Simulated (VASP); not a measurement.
# ZrBrN (P3m1) in VASP: a series of runs

The runs below take ZrBrN through single point, with PBEsol.

Everything below comes from runs of VASP 6.6.1. Logs are shortened: lines on timing, memory, paths and dates and some standing lists are left out, and cuts for length are marked.

## (1) The cell of the first run

It takes space group P3m1 (No. 156, trigonal). The conventional cell has a = 3.496 Å, b = 3.496 Å, c = 13.874 Å, α = 90.00°, β = 90.00°, γ = 120.00°. Zr (site symmetry 3m) has 3 N at 2.10 Å and 3 Br at 2.87 Å within 2.9 Å. Zr (site symmetry 3m) has 3 N at 2.10 Å and 3 Br at 2.73 Å within 2.8 Å. Br (site symmetry 3m) has 3 Zr at 2.73 Å and 3 N at 3.16 Å and 6 Br at 3.50 Å within 3.6 Å. Within 3.8 Å of Br (site symmetry 3m) lie 3 Zr at 2.87 Å and 3 N at 3.32 Å and 6 Br at 3.50 Å. Within 2.8 Å of N (site symmetry 3m) lie 3 Zr at 2.10 Å. Within 2.8 Å of N (site symmetry 3m) lie 3 Zr at 2.10 Å.

## (2) Single point, PBEsol

INCAR

```
PREC = Accurate
ENCUT = 520
EDIFF = 1E-6
ISMEAR = 0
SIGMA = 0.01
LREAL = F
LASPH = T
NELM = 80
ALGO = Normal
ISIF = 2
LWAVE = F
LCHARG = F
GGA = PS
NBANDS = 33
```

KPOINTS

```
Automatic mesh
0
Gamma
  6 6 2
```

POSCAR

```
ZrBrN
1.0
    3.4964701400      0.0000000000      0.0000000000
   -1.7482350700      3.0280319600      0.0000000000
    0.0000000000      0.0000000000     13.8735350000
Zr Br N
2 2 2
Direct
    0.0000000000      0.0000000000      0.8362030002
    0.0000000000      0.0000000000      0.1637969998
    0.6666666713      0.3333333311      0.2961730633
    0.3333333287      0.6666666689      0.6894110002
    0.6666666713      0.3333333311      0.8790839999
    0.3333333287      0.6666666689      0.1209160001
```

Potentials or basis: VASP PAW PBE potentials, release 64 (Zr_sv, Br, N).

Run with:

```
$ cat potpaw_PBE.64/Zr_sv/POTCAR potpaw_PBE.64/Br/POTCAR potpaw_PBE.64/N/POTCAR > POTCAR
$ mpirun -np 1 vasp_std > vasp.out
```

OUTCAR:

```text
PREC = Accurate
   ENCUT = 520
   EDIFF = 1E-6
   ISMEAR = 0
   LREAL = F
   LASPH = T
   NELM = 80
   ISIF = 2
   GGA = PS

 ion  position               nearest neighbor table
   1  0.000  0.000  0.836-   5 2.10   5 2.10   5 2.10   4 2.87   4 2.87   4 2.87
   2  0.000  0.000  0.164-   6 2.10   6 2.10   6 2.10   3 2.73   3 2.73   3 2.73
   3  0.667  0.333  0.296-   2 2.73   2 2.73   2 2.73
   4  0.333  0.667  0.689-   1 2.87   1 2.87   1 2.87
   5  0.667  0.333  0.879-   1 2.10   1 2.10   1 2.10
   6  0.333  0.667  0.121-   2 2.10   2 2.10   2 2.10

  LATTYP: Found a hexagonal cell.
 ALAT       =     3.4964701400
 C/A-ratio  =     3.9678688633

  Lattice vectors:

 A1 = (   3.4964701400,   0.0000000000,   0.0000000000)
 A2 = (  -1.7482350700,   3.0280319600,   0.0000000000)
 A3 = (   0.0000000000,   0.0000000000,  13.8735350000)

Analysis of symmetry for initial positions (statically):
=====================================================================
 Subroutine PRICEL returns:
 Original cell was already a primitive cell.

 Routine SETGRP: Setting up the symmetry group for a
 hexagonal supercell.

 Subroutine GETGRP returns: Found  6 space group operations
 (whereof  6 operations were pure point group operations)
 out of a pool of 24 trial point group operations.

The static configuration has the point symmetry C_3v.

Analysis of symmetry for dynamics (positions and initial velocities):
=====================================================================
 Subroutine PRICEL returns:
 Original cell was already a primitive cell.

 Routine SETGRP: Setting up the symmetry group for a
 hexagonal supercell.

 Subroutine GETGRP returns: Found  6 space group operations
 (whereof  6 operations were pure point group operations)
 out of a pool of 24 trial point group operations.

The dynamic configuration has the point symmetry C_3v.

 Subroutine INISYM returns: Found  6 space group operations
 (whereof  6 operations are pure point group operations),
 and found     1 'primitive' translations

----------------------------------------------------------------------------------------

                                     Primitive cell
[... 86 lines left out ...]
   ENCUT  =  520.0 eV  38.22 Ry    6.18 a.u.   6.50  6.50 25.80*2*pi/ulx,y,z
   NELM   =     80;   NELMIN=  2; NELMDL= -5     # of ELM steps
   EDIFF  = 0.1E-05   stopping-criterion for ELM
   LREAL  =      F    real-space projection
   EDIFFG = 0.1E-04   stopping-criterion for IOM
   NSW    =      0    number of steps for IOM
   IBRION =     -1    ionic relax: 0-MD 1-quasi-New 2-CG
   NFREE  =      0    steps in history (QN), initial steepest desc. (CG)
   ISIF   =      2    stress and relaxation
   ISYM   =      2    0-nonsym 1-usesym 2-fastsym
   POTIM  = 0.5000    time-step for ionic-motion
   TEBEG  =    0.0;   TEEND  =   0.0 temperature during run
   PSTRESS=    0.0 pullay stress
   NELECT =      48.0000    total number of electrons
   NUPDOWN=      -1.0000    fix difference up-down
   EMIN   =  10.00;   EMAX   =-10.00  energy-range for DOS
   EFERMI =   0.00;   METHOD = LEGACY
   ISMEAR =     0;   SIGMA  =   0.01  broadening in eV -4-tet -1-fermi 0-gaus
   EFERMI_NEDOS =   21; number of points for ismear=-14 and -15
   IALGO  =     38    algorithm
   IMIX   =      4    mixing-type and parameters
     AMIX     =   0.40;   BMIX     =  1.00
     AMIX_MAG =   1.60;   BMIX_MAG =  1.00
  volume/ion in A,a.u.               =      24.48       165.20
  Fermi-wavevector in a.u.,A,eV,Ry     =   1.127620  2.130893 17.300173  1.271527
  Thomas-Fermi vector in A             =   2.264307
   LORBIT       =      0    0 simple, 1 ext, 2 COOP (PROOUT), +10 PAW based schemes
   GGA     = PS    functional components
   LHFCALC =     F    Hartree Fock is set to
   AEXX    =    0.0000 exact exchange contribution
   IVDW    =     0    specifies the selected vdW correction
   LEPSILON=     F    determine dielectric tensor
   LRPA    =     F    only Hartree local field effects (RPA)
 non-spin polarized calculation
 Gauss-broadening in eV      SIGMA  =   0.01
  energy-cutoff  :      520.00
  volume of cell :      146.88
 maximum number of plane-waves:      4012
 NGX is ok and might be reduce to    28
   NGX = 13   NGY = 13   NGZ = 51

 number of electron      47.9999998 magnetization

 Free energy of the ion-electron system (eV)
  ---------------------------------------------------
  ext. energy  EPLUGINS =         0.00000000
  ---------------------------------------------------
  free energy    TOTEN  =       -47.62242413 eV

  energy without entropy =      -47.62242413  energy(sigma->0) =      -47.62242413

 E-fermi :   1.9038     XC(G=0):  -8.5173

 val. band max:        1.8335609917   @ k =   0.0000   0.0000   0.0000
 cond. band min:       4.6355834239   @ k =   0.3333   0.3333   0.5000
 fundamental gap:      2.8020224321
 Fermi energy:         1.9038239191

 k-point     1 :       0.0000    0.0000    0.0000
  band No.  band energies     occupation
      1     -45.9156      2.00000
      2     -45.7635      2.00000
      3     -24.1173      2.00000
      4     -24.0256      2.00000
      5     -23.7880      2.00000
      6     -23.7880      2.00000
[... 493 lines left out ...]
     32       8.2527      0.00000
     33       8.7278      0.00000

------------------------ aborting loop because EDIFF is reached ----------------------------------------

  FORCE on cell =-STRESS in cart. coord.  units (eV):
  Direction    XX          YY          ZZ          XY          YZ          ZX
  --------------------------------------------------------------------------------------
  -------------------------------------------------------------------------------------
  Total       -2.7635566     -2.7635566      1.3348561      0.0000000      0.0000000     -0.0000000
  in kB      -30.1440458    -30.1440457     14.5602096      0.0000000      0.0000000     -0.0000000
  external PRESSURE =     -15.2426273 kB  Pullay stress =       0.0000000 kB

 VOLUME and BASIS-vectors are now :
 -----------------------------------------------------------------------------
  energy-cutoff  :      520.00
  volume of cell :      146.88
      direct lattice vectors                 reciprocal lattice vectors
     3.496470140  0.000000000  0.000000000     0.286002728  0.165123753  0.000000000
    -1.748235070  3.028031960  0.000000000     0.000000000  0.330247505  0.000000000
     0.000000000  0.000000000 13.873535000     0.000000000  0.000000000  0.072079683

 POSITION                                       TOTAL-FORCE (eV/Angst)
 -----------------------------------------------------------------------------------
      0.00000      0.00000     11.60109         0.000000      0.000000      0.039948
      0.00000      0.00000      2.27244         0.000000      0.000000     -1.469822
      1.74824      1.00934      4.10897         0.000000     -0.000000      1.333579
     -0.00000      2.01869      9.56457        -0.000000     -0.000000      0.374347
      1.74824      1.00934     12.19600         0.000000      0.000000     -0.428356
     -0.00000      2.01869      1.67753        -0.000000      0.000000      0.150304
 -----------------------------------------------------------------------------------
    total drift:                                0.000000     -0.000000     -0.000050

  FREE ENERGIE OF THE ION-ELECTRON SYSTEM (eV)
  ---------------------------------------------------
  free  energy   TOTEN  =       -47.6224241330 eV

  energy  without entropy=      -47.6224241330  energy(sigma->0) =      -47.62242413
```

Wall time 2 min (1 thread of AMD EPYC 7R13 (Zen 3), shared host); peak memory 0.27 GiB.

Results:

- Free energy: -47.6224 eV
- Pressure: -1.5 GPa
- Largest force: 1.470 eV/Å
- Band gap on the k mesh: 2.80 eV (least direct gap 3.13 eV)

Forces on the atoms (eV/Å):
```
Zr   0.000  0.000  0.040
Zr   0.000  0.000 -1.470
Br   0.000  0.000  1.334
Br   0.000  0.000  0.374
N    0.000  0.000 -0.428
N    0.000  0.000  0.150
```

Caveat: the PAW data sets were made with another functional, which shifts forces and pressure a little; this functional lacks dispersion, which binds layers or chains, so the pressure and a relaxed spacing across them are unreliable.

## (3) Single point, PBEsol

INCAR

```
SYSTEM = ZrBrN
PREC     = Accurate       ! precision mode
ENCUT    = 520            ! plane-wave cutoff, eV
EDIFF    = 1E-7           ! SCF threshold, eV
ISMEAR   = 0              ! smearing method
SIGMA    = 0.01           ! smearing width, eV
LREAL    = .False.        ! projectors in reciprocal space
LASPH    = .True.         ! aspherical terms in the spheres
NELM     = 100            ! most SCF steps
ALGO     = Normal         ! electronic algorithm
ISIF     = 2              ! what is computed and relaxed
LWAVE    = .False.        ! write WAVECAR
LCHARG   = .False.        ! write CHGCAR
GGA      = PS             ! functional
NBANDS   = 33             ! bands
```

KPOINTS

```
Automatic mesh
0
Gamma
  6 6 2
  0 0 0
```

Changes to POSCAR since step 2:

```diff
@@ -10,3 +10,3 @@
     0.0000000000      0.0000000000      0.1637969998
-    0.6666666713      0.3333333311      0.2961730633
+    0.6666666713      0.3333333311      0.3033810316
     0.3333333287      0.6666666689      0.6894110002
```

Potentials or basis: VASP PAW PBE potentials, release 64 (Zr_sv, Br, N).

Run with:

```
$ cat potpaw_PBE.64/Zr_sv/POTCAR potpaw_PBE.64/Br/POTCAR potpaw_PBE.64/N/POTCAR > POTCAR
$ mpirun -np 1 vasp_std > vasp.out
```

It took 1.8 min on 1 thread of AMD EPYC 7R13 (Zen 3), shared host; peak memory 0.27 GiB.

The run converged. Its results:

* Free energy: -47.7077 eV
* Pressure: -2.6 GPa
* Largest force: 0.660 eV/Å
* Band gap on the k mesh: 2.79 eV (least direct gap 3.19 eV)

Forces on the atoms (eV/Å):
```
Zr   0.000  0.000  0.012
Zr   0.000  0.000 -0.660
Br   0.000  0.000  0.397
Br   0.000  0.000  0.383
N    0.000  0.000 -0.410
N    0.000  0.000  0.278
```

Stress tensor (GPa, compression positive):
```
-3.73  0.00  0.00
 0.00 -3.73  0.00
 0.00  0.00 -0.47
```

Levels at points of the mesh, in eV from the valence-band top:
```tsv
k point	band 22	band 23	band 24	band 25	band 26	band 27
(0.00, 0.00, 0.00)	-0.24	0.00	0.00	3.49	3.49	3.56
(0.50, 0.00, 0.00)	-0.71	-0.38	-0.10	3.24	3.86	4.40
(0.00, 0.00, 0.50)	-0.24	0.00	0.00	3.49	3.49	3.56
(0.50, 0.00, 0.50)	-0.71	-0.38	-0.10	3.26	3.85	4.40
```

Caveat: the PAW data sets were made with another functional, which shifts forces and pressure a little; this functional lacks dispersion, which binds layers or chains, so the pressure and a relaxed spacing across them are unreliable. A k mesh can miss the band edges.
